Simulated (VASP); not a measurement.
# AlZn2SbH12O12 (P1) in VASP: further runs

Runs on AlZn2SbH12O12. Level: PBEsol. Tasks: single point.

Program: VASP 6.6.1. These are calculated values, not measurements. Logs are shortened: lines on timing, memory, paths and dates and some standing lists are left out, and cuts for length are marked.

### Step 1. The crystal as given

The typed cell holds 28 atoms: a = 5.564 Å, b = 5.564 Å, c = 10.099 Å, α = 90.00°, β = 90.00°, γ = 120.00°.

The cell comes from a database or a generator and needn't be the stable form of this composition.

### Step 2. Single point, PBEsol

Input file INCAR:

```
PREC     = Accurate       # precision mode
ENCUT    = 520            # plane-wave cutoff, eV
EDIFF    = 1E-6           # SCF threshold, eV
ISMEAR   = -1             # smearing method
SIGMA    = 0.05           # smearing width, eV
LREAL    = Auto         
LASPH    = True           # aspherical terms in the spheres
NELM     = 100            # most SCF steps
ALGO     = Normal         # electronic algorithm
ISIF     = 2              # what is computed and relaxed
LWAVE    = False          # write WAVECAR
LCHARG   = False          # write CHGCAR
GGA      = PS             # functional
NBANDS   = 78             # bands
```

Input file KPOINTS:

```
regular mesh
0
Gamma
  2 2 1
```

Input file POSCAR:

```
AlZn2SbH12O12
1.0
    5.5640920000      0.0000000000      0.0000000000
   -2.7820460000      4.8186450000      0.0000000000
    0.0000000000      0.0000000000     10.0993320000
Al Zn Sb H O
1 2 1 12 12
Direct
   -0.0229483328     -0.0420865202     -0.0276156878
    0.6514893052      0.3140301890      0.9346063680
    0.3123949016      0.6285999487      0.0027526573
   -0.0016392902      0.0102725974      0.4713480060
    0.5470310946      0.8952516734      0.5487788697
    0.4316974471      0.1198054640      0.3374282576
    0.2618187607      0.5170955735      0.5534326429
    0.6996347199      0.5368106594      0.3674302419
    0.0903729491      0.7049284602      0.6172388431
    0.8964049649      0.3507417542      0.3827084801
    0.6598804776      0.6806270227      0.7985577660
    0.2816442827      0.2291100506      0.1620107152
    0.0454763101      0.3231198812      0.8268764706
    1.0046346425      0.6776593835      0.1673080952
    0.3016597673      0.9609340385      0.8186482037
    0.7205294142      0.0222469180      0.1545745798
    0.7028036785      0.6721184067      0.8967325760
    0.2705417838      0.2635180637      0.0652617421
   -0.0384043943      0.2648462379      0.9182884571
    1.0162382192      0.6878904754      0.0697174823
    0.3087533989      1.0134384251      0.9139713399
    0.6991763780     -0.0331836024      0.0599346571
    0.6829520624      0.8148348758      0.5912371234
    0.3350183253      0.2203316492      0.3597267621
    0.1372704060      0.3459271227      0.5993564723
    0.8924072829      0.7051774928      0.3549343660
    0.2009384430      0.8770307836      0.5714635384
    0.8189258282      0.1484442203      0.3698066367
```

Potentials or basis: VASP PAW PBE potentials, release 64 (Al, Zn, Sb, H, O).

The run is started by

```sh
cat potpaw_PBE.64/Al/POTCAR potpaw_PBE.64/Zn/POTCAR potpaw_PBE.64/Sb/POTCAR potpaw_PBE.64/H/POTCAR potpaw_PBE.64/O/POTCAR > POTCAR
mpirun -np 1 vasp_std > vasp.out
```

OUTCAR:

```text
PREC = Accurate
   ENCUT = 520
   EDIFF = 1E-6
   ISMEAR = -1
   LREAL = Auto
   LASPH = True
   NELM = 100
   ISIF = 2
   GGA = PS

 ion  position               nearest neighbor table
   1  0.977  0.958  0.972-  17 1.74  22 1.80  21 1.81  19 1.84  20 1.90  18 1.91   2 3.13
   2  0.651  0.314  0.935-  21 1.81  19 1.88  17 1.90  18 2.39  22 2.43  20 2.47   1 3.13
   3  0.312  0.629  0.003-  20 1.96  18 2.03  22 2.11  19 2.16  17 2.32  21 2.33
   4  0.998  0.010  0.471-  28 1.85  26 1.90  27 1.92  23 1.95  24 1.99  25 2.08
   5  0.547  0.895  0.549-  23 1.14
   6  0.432  0.120  0.337-  24 0.98
   7  0.262  0.517  0.553-  25 0.97
   8  0.700  0.537  0.367-  26 1.02
   9  0.090  0.705  0.617-  27 0.96
  10  0.896  0.351  0.383-  28 0.99
  11  0.660  0.681  0.799-  17 1.03
  12  0.282  0.229  0.162-  18 1.00
  13  0.045  0.323  0.827-  19 1.01
  14  0.005  0.678  0.167-  20 0.99
  15  0.302  0.961  0.819-  21 1.00
  16  0.721  0.022  0.155-  22 0.99
  17  0.703  0.672  0.897-  11 1.03   1 1.74   2 1.90   3 2.32
  18  0.271  0.264  0.065-  12 1.00   1 1.91   3 2.03   2 2.39
  19  0.962  0.265  0.918-  13 1.01   1 1.84   2 1.88   3 2.16
  20  0.016  0.688  0.070-  14 0.99   1 1.90   3 1.96   2 2.47
  21  0.309  0.013  0.914-  15 1.00   1 1.81   2 1.81   3 2.33
  22  0.699  0.967  0.060-  16 0.99   1 1.80   3 2.11   2 2.43
  23  0.683  0.815  0.591-   5 1.14   4 1.95
  24  0.335  0.220  0.360-   6 0.98   4 1.99
  25  0.137  0.346  0.599-   7 0.97   4 2.08
  26  0.892  0.705  0.355-   8 1.02   4 1.90
  27  0.201  0.877  0.571-   9 0.96   4 1.92
  28  0.819  0.148  0.370-  10 0.99   4 1.85

  LATTYP: Found a hexagonal cell.
 ALAT       =     5.5640920000
 C/A-ratio  =     1.8150907641

  Lattice vectors:

 A1 = (   5.5640920000,   0.0000000000,   0.0000000000)
 A2 = (  -2.7820460000,   4.8186450000,   0.0000000000)
 A3 = (   0.0000000000,   0.0000000000,  10.0993320000)

Analysis of symmetry for initial positions (statically):
=====================================================================
 Subroutine PRICEL returns:
 Original cell was already a primitive cell.

 Routine SETGRP: Setting up the symmetry group for a
 hexagonal supercell.

 Subroutine GETGRP returns: Found  1 space group operations
 (whereof  1 operations were pure point group operations)
 out of a pool of 24 trial point group operations.

The static configuration has the point symmetry C_1 .

Analysis of symmetry for dynamics (positions and initial velocities):
=====================================================================
 Subroutine PRICEL returns:
 Original cell was already a primitive cell.

 Routine SETGRP: Setting up the symmetry group for a
 hexagonal supercell.

 Subroutine GETGRP returns: Found  1 space group operations
 (whereof  1 operations were pure point group operations)
 out of a pool of 24 trial point group operations.

The dynamic configuration has the point symmetry C_1 .

 Subroutine INISYM returns: Found  1 space group operations
 (whereof  1 operations are pure point group operations),
 and found     1 'primitive' translations

----------------------------------------------------------------------------------------

                                     Primitive cell

  volume of cell :     270.7771

  direct lattice vectors                    reciprocal lattice vectors
     5.564092000  0.000000000  0.000000000     0.179723844  0.103763610  0.000000000
    -2.782046000  4.818645000  0.000000000     0.000000000  0.207527220  0.000000000
     0.000000000  0.000000000 10.099332000     0.000000000  0.000000000  0.099016450

  length of vectors
     5.564092000  5.564091982 10.099332000     0.207527219  0.207527220  0.099016450

  position of ions in fractional coordinates (direct lattice)
     0.977051667  0.957913480  0.972384312
     0.651489305  0.314030189  0.934606368
     0.312394902  0.628599949  0.002752657
     0.998360710  0.010272597  0.471348006
     0.547031095  0.895251673  0.548778870
     0.431697447  0.119805464  0.337428258
[... 20 lines left out ...]
[... 48 lines left out ...]
  energy-cutoff  :      520.00
  volume of cell :      270.78
 maximum number of plane-waves:      7303
 NGX is ok and might be reduce to    42
   NGX = 21   NGY = 21   NGZ = 37

 number of electron     116.0000001 magnetization

 Free energy of the ion-electron system (eV)
  ---------------------------------------------------
  ext. energy  EPLUGINS =         0.00000000
  ---------------------------------------------------
  free energy    TOTEN  =      -146.07674839 eV

  energy without entropy =     -146.07674839  energy(sigma->0) =     -146.07674839

 E-fermi :   1.3371     XC(G=0):  -8.9841

 val. band max:        0.2123609806   @ k =   0.0000   0.0000   0.0000
 cond. band min:       2.7289952424   @ k =   0.0000   0.0000   0.0000
 fundamental gap:      2.5166342618
 Fermi energy:         1.3370581378

 k-point     1 :       0.0000    0.0000    0.0000
  band No.  band energies     occupation
      1     -20.1429      2.00000
      2     -19.4286      2.00000
      3     -19.4115      2.00000
      4     -19.2246      2.00000
      5     -18.4895      2.00000
      6     -17.9097      2.00000
[... 62 lines left out ...]
     69       8.4384      0.00000
     70       8.8552      0.00000

 k-point     2 :       0.5000    0.0000    0.0000
  band No.  band energies     occupation
      1     -19.8807      2.00000
      2     -19.6323      2.00000
      3     -19.2851      2.00000
      4     -19.2099      2.00000
      5     -18.5278      2.00000
      6     -17.8806      2.00000
[... 62 lines left out ...]
     69       8.5274      0.00000
     70       8.8158      0.00000

 k-point     3 :       0.0000    0.5000    0.0000
  band No.  band energies     occupation
      1     -19.9159      2.00000
      2     -19.5434      2.00000
      3     -19.3392      2.00000
      4     -19.1645      2.00000
      5     -18.5710      2.00000
      6     -17.9171      2.00000
[... 62 lines left out ...]
     69       8.9071      0.00000
     70       9.0713      0.00000

 k-point     4 :       0.5000    0.5000    0.0000
  band No.  band energies     occupation
      1     -19.9060      2.00000
      2     -19.5403      2.00000
      3     -19.3614      2.00000
      4     -19.0983      2.00000
      5     -18.6119      2.00000
      6     -17.9626      2.00000
[... 62 lines left out ...]
     69       8.8269      0.00000
     70       8.9125      0.00000
 [bands above 70 left out]

------------------------ aborting loop because EDIFF is reached ----------------------------------------

  FORCE on cell =-STRESS in cart. coord.  units (eV):
  Direction    XX          YY          ZZ          XY          YZ          ZX
  --------------------------------------------------------------------------------------
  -------------------------------------------------------------------------------------
  Total       11.5124321     12.4346733     10.1738004      0.0637347     -0.6379671      0.2747985
  in kB       68.1186106     73.5754757     60.1979790      0.3771156     -3.7748265      1.6259723
  external PRESSURE =      67.2973551 kB  Pullay stress =       0.0000000 kB

 VOLUME and BASIS-vectors are now :
 -----------------------------------------------------------------------------
  energy-cutoff  :      520.00
  volume of cell :      270.78
      direct lattice vectors                 reciprocal lattice vectors
     5.564092000  0.000000000  0.000000000     0.179723844  0.103763610  0.000000000
    -2.782046000  4.818645000  0.000000000     0.000000000  0.207527220  0.000000000
     0.000000000  0.000000000 10.099332000     0.000000000  0.000000000  0.099016450

 POSITION                                       TOTAL-FORCE (eV/Angst)
 -----------------------------------------------------------------------------------
      2.77145      4.61584      9.82043         0.909534      1.501492      3.645135
      2.75130      1.51320      9.43890         0.569154      0.778295      2.027723
     -0.01060      3.02900      0.02780         0.690249      0.233835      1.523013
      5.52639      0.04950      4.76030         1.700408      1.416569      2.741192
      0.55310      4.31390      5.54230         2.557997     -1.278822      1.913235
      2.06870      0.57730      3.40780         0.271394     -0.339498      0.398477
[... 20 lines left out ...]
     -1.32190      4.22610      5.77140         2.180225      0.657508      1.105472
      4.14360      0.71530      3.73480        -3.067357      1.529978     -2.323600
 -----------------------------------------------------------------------------------
    total drift:                               -0.003643     -0.004009     -0.007295

  FREE ENERGIE OF THE ION-ELECTRON SYSTEM (eV)
  ---------------------------------------------------
  free  energy   TOTEN  =      -146.0767483917 eV

  energy  without entropy=     -146.0767483916  energy(sigma->0) =     -146.07674839
```

Run time: 2.2 min. Hardware: 1 thread of Intel Xeon Platinum 8488C (Sapphire Rapids), shared host; peak memory 0.4 GiB.

What came out:

```
Free energy            : -146.0767 eV
Pressure               : 6.7 GPa
Largest force          : 6.034 eV/Å
Band gap on the k mesh : 2.52 eV, direct
```

Forces on the atoms (eV/Å):
```
Al   0.910  1.501  3.645
Zn   0.569  0.778  2.028
Zn   0.690  0.234  1.523
Sb   1.700  1.417  2.741
H    2.558 -1.279  1.913
H    0.271 -0.339  0.398
H    0.625  0.209 -0.143
H   -0.012  1.055 -0.040
H   -0.283 -1.130  0.184
H    0.021 -0.101 -0.047
H    0.362  0.213  0.942
H   -0.147  0.567 -0.404
H   -0.340 -0.250  0.030
H   -0.468  0.056  0.033
H   -0.026 -0.012  0.082
H    0.108 -0.280 -0.378
O   -1.562 -1.288 -4.841
O    0.492  1.104  3.074
O    1.034  2.212 -5.518
O   -0.296 -0.681  1.256
O    0.531 -2.516 -5.365
O   -2.032 -1.343  3.332
O   -3.486  0.907 -1.012
O    0.311  0.771 -0.683
O   -0.434 -0.968  0.074
O   -0.210 -3.021 -1.608
O    2.180  0.658  1.105
O   -3.067  1.530 -2.324
```

Caveat: the k mesh is coarse (spacing up to 0.65 Å⁻¹), so the values aren't converged; the PAW data sets were made with another functional, which shifts forces and pressure a little; spin-orbit coupling is left out, which moves the levels of the heavy elements.

### Step 3. Single point, PBEsol

Input file INCAR:

```
SYSTEM = AlZn2SbH12O12
PREC = Accurate ; ENCUT = 520
EDIFF = 1E-6 ; ISMEAR = -1
SIGMA = 0.05 ; LREAL = Auto
LASPH = .True. ; NELM = 80
ALGO = Fast ; ISIF = 2
LWAVE = .False. ; LCHARG = .False.
GGA = PS ; NBANDS = 78
```

Input file KPOINTS:

```
Automatic mesh
0
Gamma
  2 2 1
  0 0 0
```

Input file POSCAR:

```
AlZn2SbH12O12
1.0
    5.5640920000      0.0000000000      0.0000000000
   -2.7820460000      4.8186450000      0.0000000000
    0.0000000000      0.0000000000     10.0993320000
Al Zn Sb H O
1 2 1 12 12
Direct
   -0.0195718626     -0.0185114280      0.0016436731
    0.6678840052      0.3207955763      0.9517164106
    0.3410437238      0.6532956879      0.0013268204
    0.0010965829      0.0100650702      0.4691696441
    0.6003198456      0.9399322839      0.6064262468
    0.4699802227      0.1241220302      0.3621625668
    0.1629407768      0.2924888636      0.6858572428
    0.6632747650      0.5449664792      0.3512905606
    0.2161478686      0.6807100336      0.5797512152
    0.8978784656      0.3837385821      0.3654004047
    0.6875856002      0.7310768899      0.7654070586
    0.2605831402      0.2601353700      0.1900917803
   -0.1254957755      0.1677650045      0.7669517152
    0.9336792555      0.6690677566      0.1747442306
    0.2202369636      0.9563891924      0.7539211504
    0.6593514961      0.0112479753      0.2043402475
    0.6912091486      0.6676565715      0.8546901914
    0.2130338684      0.2847688510      0.1004125817
   -0.0142454534      0.2571262253      0.8378771982
    0.9708281348      0.6745672279      0.0793319796
    0.2844419022      0.9488559543      0.8489274340
    0.6470423438     -0.0694801132      0.1121856376
    0.6956602421      0.8231774700      0.6081887396
    0.3277000356      0.1921079474      0.3529936435
    0.1250890357      0.3116436260      0.5929600096
    0.8486926408      0.6820174551      0.3320417628
    0.2320233107      0.8720916357      0.5881775151
    0.8131274712      0.1853010545      0.3613011237
```

Potentials or basis: VASP PAW PBE potentials, release 64 (Al, Zn, Sb, H, O).

The run is started by

```sh
cat potpaw_PBE.64/Al/POTCAR potpaw_PBE.64/Zn/POTCAR potpaw_PBE.64/Sb/POTCAR potpaw_PBE.64/H/POTCAR potpaw_PBE.64/O/POTCAR > POTCAR
mpirun -np 1 vasp_std > vasp.out
```

It took 2 min on 1 thread of Intel Xeon Platinum 8488C (Sapphire Rapids), shared host; peak memory 0.4 GiB.

Results (log left out):

- Free energy: -146.2369 eV
- Pressure: -7.8 GPa
- Largest force: 6.489 eV/Å
- Band gap on the k mesh: 1.68 eV, direct

Forces in eV/Å, atoms in the order of the input:
```
Al  -0.575 -0.669 -2.365
Zn   0.085  0.185 -1.733
Zn  -0.500  0.148 -0.678
Sb   0.910 -1.717  1.350
H    0.540 -0.902 -0.186
H   -1.194  0.374  0.319
H    0.347 -0.063  0.201
H   -1.830 -1.462  0.556
H   -1.008  0.625 -0.033
H   -0.007  1.548  0.217
H   -0.134 -0.022 -1.375
H    0.417 -0.055  1.342
H   -1.842 -2.080 -2.850
H   -0.175 -0.121  1.102
H    1.068 -0.425  0.770
H    0.630 -0.240 -0.862
O   -0.095 -0.366  4.534
O    0.085  0.080 -2.713
O    1.070  1.560  6.207
O    0.370 -0.184 -1.943
O   -0.168  1.027  2.625
O    0.162  0.781 -1.366
O   -0.700  0.633 -0.986
O    1.202  0.079 -0.745
O   -0.110  1.855 -0.890
O    1.499  2.180  0.524
O   -0.549 -0.209 -1.032
O    0.503 -2.561  0.012
```

Stress tensor (GPa, compression positive):
```
 -7.99   3.83   0.60
  3.83  -4.09  -0.16
  0.60  -0.16 -11.43
```

Levels at points of the mesh, in eV from the valence-band top:
```csv
k point,band 54,band 55,band 56,band 57,band 58,band 59,band 60,band 61,band 62,band 63
"(0.00, 0.00, 0.00)",-1.01,-0.50,-0.30,-0.20,0.00,1.68,2.90,5.01,5.34,5.92
"(0.50, 0.00, 0.00)",-0.94,-0.86,-0.73,-0.51,-0.38,3.17,3.50,4.33,5.84,6.14
"(0.00, 0.50, 0.00)",-0.97,-0.78,-0.69,-0.33,-0.28,3.21,3.42,4.25,5.80,6.03
"(0.50, 0.50, 0.00)",-0.96,-0.71,-0.60,-0.34,-0.06,3.22,3.51,4.28,5.98,6.09
```

Caveat: the k mesh is coarse (spacing up to 0.65 Å⁻¹), so the values aren't converged; the PAW data sets were made with another functional, which shifts forces and pressure a little; spin-orbit coupling is left out, which moves the levels of the heavy elements.

### Step 4. Single point, PBEsol

Input file INCAR:

```
SYSTEM = AlZn2SbH12O12
PREC = Accurate
ENCUT = 520
EDIFF = 1E-6
ISMEAR = -1
SIGMA = 0.05
LREAL = Auto
LASPH = .TRUE.
NELM = 60
ALGO = Fast
ISIF = 2
LWAVE = .FALSE.
LCHARG = .FALSE.
GGA = PS
NBANDS = 78
```

Input file KPOINTS:

```
Automatic mesh
0
G
  2 2 1
  0 0 0
```

Input file POSCAR:

```
AlZn2SbH12O12
1.0
    5.5640920000      0.0000000000      0.0000000000
   -2.7820460000      4.8186450000      0.0000000000
    0.0000000000      0.0000000000     10.0993320000
Al Zn Sb H O
1 2 1 12 12
Direct
   -0.0406418458     -0.0412771640     -0.0161099764
    0.6871017133      0.3293249451      0.9582118897
    0.3403172611      0.6683414113     -0.0029803951
    0.0108256562      0.0132402366      0.4724371869
    0.5070118019      0.5543259568      0.5859298417
    0.4463808421      0.0972680079      0.3601228279
    0.1885397812      0.4609387079      0.6522609614
    0.5990642370      0.5373917356      0.3655984376
    0.1086406651      0.6418609381      0.5484224105
    0.8279483343      0.3157319122      0.3723711628
    0.6001758892      0.7171103080      0.8135389549
    0.2793883146      0.3138849199      0.1608522227
    0.0052476217      0.2252292916      0.7886858260
    0.9375443802      0.6532541825      0.1706548512
    0.3034412722      0.9894067731      0.8333323432
    0.7187045289     -0.0001660218      0.1631395027
    0.6183995047      0.6469453550      0.9004952011
    0.2572433427      0.3057913584      0.0616971499
   -0.0907752673      0.1918796674      0.8687802322
    0.9348647231      0.6353860888      0.0693709247
    0.3238762438      0.9754609439      0.9316259729
    0.6967069828      0.0034657046      0.0680639076
    0.6643387992      0.7734747009      0.6116741186
    0.3307408939      0.1922947219      0.3256849067
    0.2097687630      0.3940526849      0.5649383543
    0.7919382034      0.6659548483      0.3396858327
    0.2138736475      0.8525425716      0.5732161295
    0.7774540627      0.1265708513      0.3494785596
```

The run is started by

```sh
cat potpaw_PBE.64/Al/POTCAR potpaw_PBE.64/Zn/POTCAR potpaw_PBE.64/Sb/POTCAR potpaw_PBE.64/H/POTCAR potpaw_PBE.64/O/POTCAR > POTCAR
mpirun -np 1 vasp_std > vasp.out
```

It took 2 min on 1 thread of Intel Xeon Platinum 8488C (Sapphire Rapids), shared host; peak memory 0.4 GiB.

It converged, with:

* Free energy: -145.7008 eV
* Pressure: -1.3 GPa
* Largest force: 4.627 eV/Å
* Band gap on the k mesh: 0.98 eV, indirect (least direct gap 1.06 eV)

Forces on the atoms (eV/Å):
```
Al   0.470  0.554  1.100
Zn  -0.620 -0.361  0.737
Zn  -0.772 -1.099  1.822
Sb  -1.641 -3.293 -1.574
H    0.779  3.135 -0.184
H   -1.397  1.066 -1.134
H   -0.091 -0.544 -0.140
H   -0.280 -0.280 -0.028
H    0.055  2.211  0.087
H   -0.300  1.153 -0.181
H    0.771 -0.092 -0.958
H    0.106 -0.510 -0.648
H    0.499  0.359 -2.127
H   -0.461 -0.571 -0.868
H    0.574 -0.400  0.452
H   -0.173  0.458  1.154
O    1.929  0.179 -2.150
O   -0.321 -0.291  1.711
O    0.275 -0.016  0.384
O    0.326  1.478  1.708
O   -2.545  0.634 -3.812
O   -0.087 -0.523  1.642
O    1.188 -0.420 -0.539
O    0.270 -1.948  2.689
O   -0.280 -1.235 -0.049
O    1.743  1.392  0.629
O   -1.064 -0.534 -0.885
O    1.049 -0.507  1.163
```

Stress tensor (GPa, compression positive):
```
-0.48 -0.62 -2.42
-0.62 -3.16  0.15
-2.42  0.15 -0.24
```

Levels at points of the mesh, in eV from the valence-band top:
```tsv
k point	band 56	band 57	band 58	band 59	band 60	band 61
(0.00, 0.00, 0.00)	-0.93	-0.81	-0.08	0.98	2.74	4.43
(0.50, 0.00, 0.00)	-0.94	-0.87	-0.52	2.29	3.90	4.76
(0.00, 0.50, 0.00)	-1.04	-0.70	0.00	2.37	3.86	4.37
(0.50, 0.50, 0.00)	-1.06	-0.72	-0.46	2.08	4.07	4.64
```

Caveat: the k mesh is coarse (spacing up to 0.65 Å⁻¹), so the values aren't converged; the PAW data sets were made with another functional, which shifts forces and pressure a little; spin-orbit coupling is left out, which moves the levels of the heavy elements; an odd mesh through Γ misses points on the zone boundary, where band edges often lie.
